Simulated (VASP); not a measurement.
Write the native input for VASP 6.6.1 that does the following.

```yaml
Task: relaxation of shape and atoms at fixed volume
Functional: PBEsol
Potentials_or_basis: VASP PAW PBE potentials, release 64 (Cu, Pt)
Cutoff: 600 eV
k_mesh: 18 × 18 × 18
Occupations: gaussian, width 0.1 eV
Spin: no spin polarisation
Dipole_correction: no
Further_INCAR_settings: ALGO = Fast; EDIFF = 1e-07; IBRION = 2; EDIFFG = -0.01; NSW = 50; ISIF = 4
```

The structure of CuPt lies in POSCAR:

```
CuPt
1.0
    1.3109066958      0.7568523337      4.0978447592
   -1.3109066958      0.7568523337      4.0978447592
    0.0000000000     -1.5137046674      4.0978447592
Cu Pt
1 1
Direct
    0.0000000000      0.0000000000      0.0000000000
    0.5000000000      0.5000000000      0.5000000000
```

One way to write it, as run:

INCAR

```
PREC = Accurate
ENCUT = 600
EDIFF = 1E-7
ISMEAR = 0
SIGMA = 0.1
LREAL = F
LASPH = T
NELM = 80
ALGO = Fast
ISIF = 4
LWAVE = F
LCHARG = F
GGA = PS
IBRION = 2
NSW = 50
EDIFFG = -0.01
```

KPOINTS

```
Automatic mesh
0
Gamma
  18 18 18
```

Potentials or basis: VASP PAW PBE potentials, release 64 (Cu, Pt).

The run is started by

```console
$ cat potpaw_PBE.64/Cu/POTCAR potpaw_PBE.64/Pt/POTCAR > POTCAR
$ mpirun -np 1 vasp_std > vasp.out
```

It gave:

```yaml
Energy_gained_by_relaxing: 0.0 meV/atom
Ionic_steps: 2
Pressure_after_relaxing: 27.8 GPa
Band_gap_on_the_k_mesh: zero (an odd number of electrons rules out a gap without spin polarisation)
```

Caveat: the PAW data sets were made with another functional, which shifts forces and pressure a little; spin-orbit coupling is left out, which moves the levels of the heavy elements.

Wall time 10 min on 1 thread of AMD EPYC 9R45 96-Core Processor (Zen 5), with other jobs on the host, peak memory 0.44 GiB.
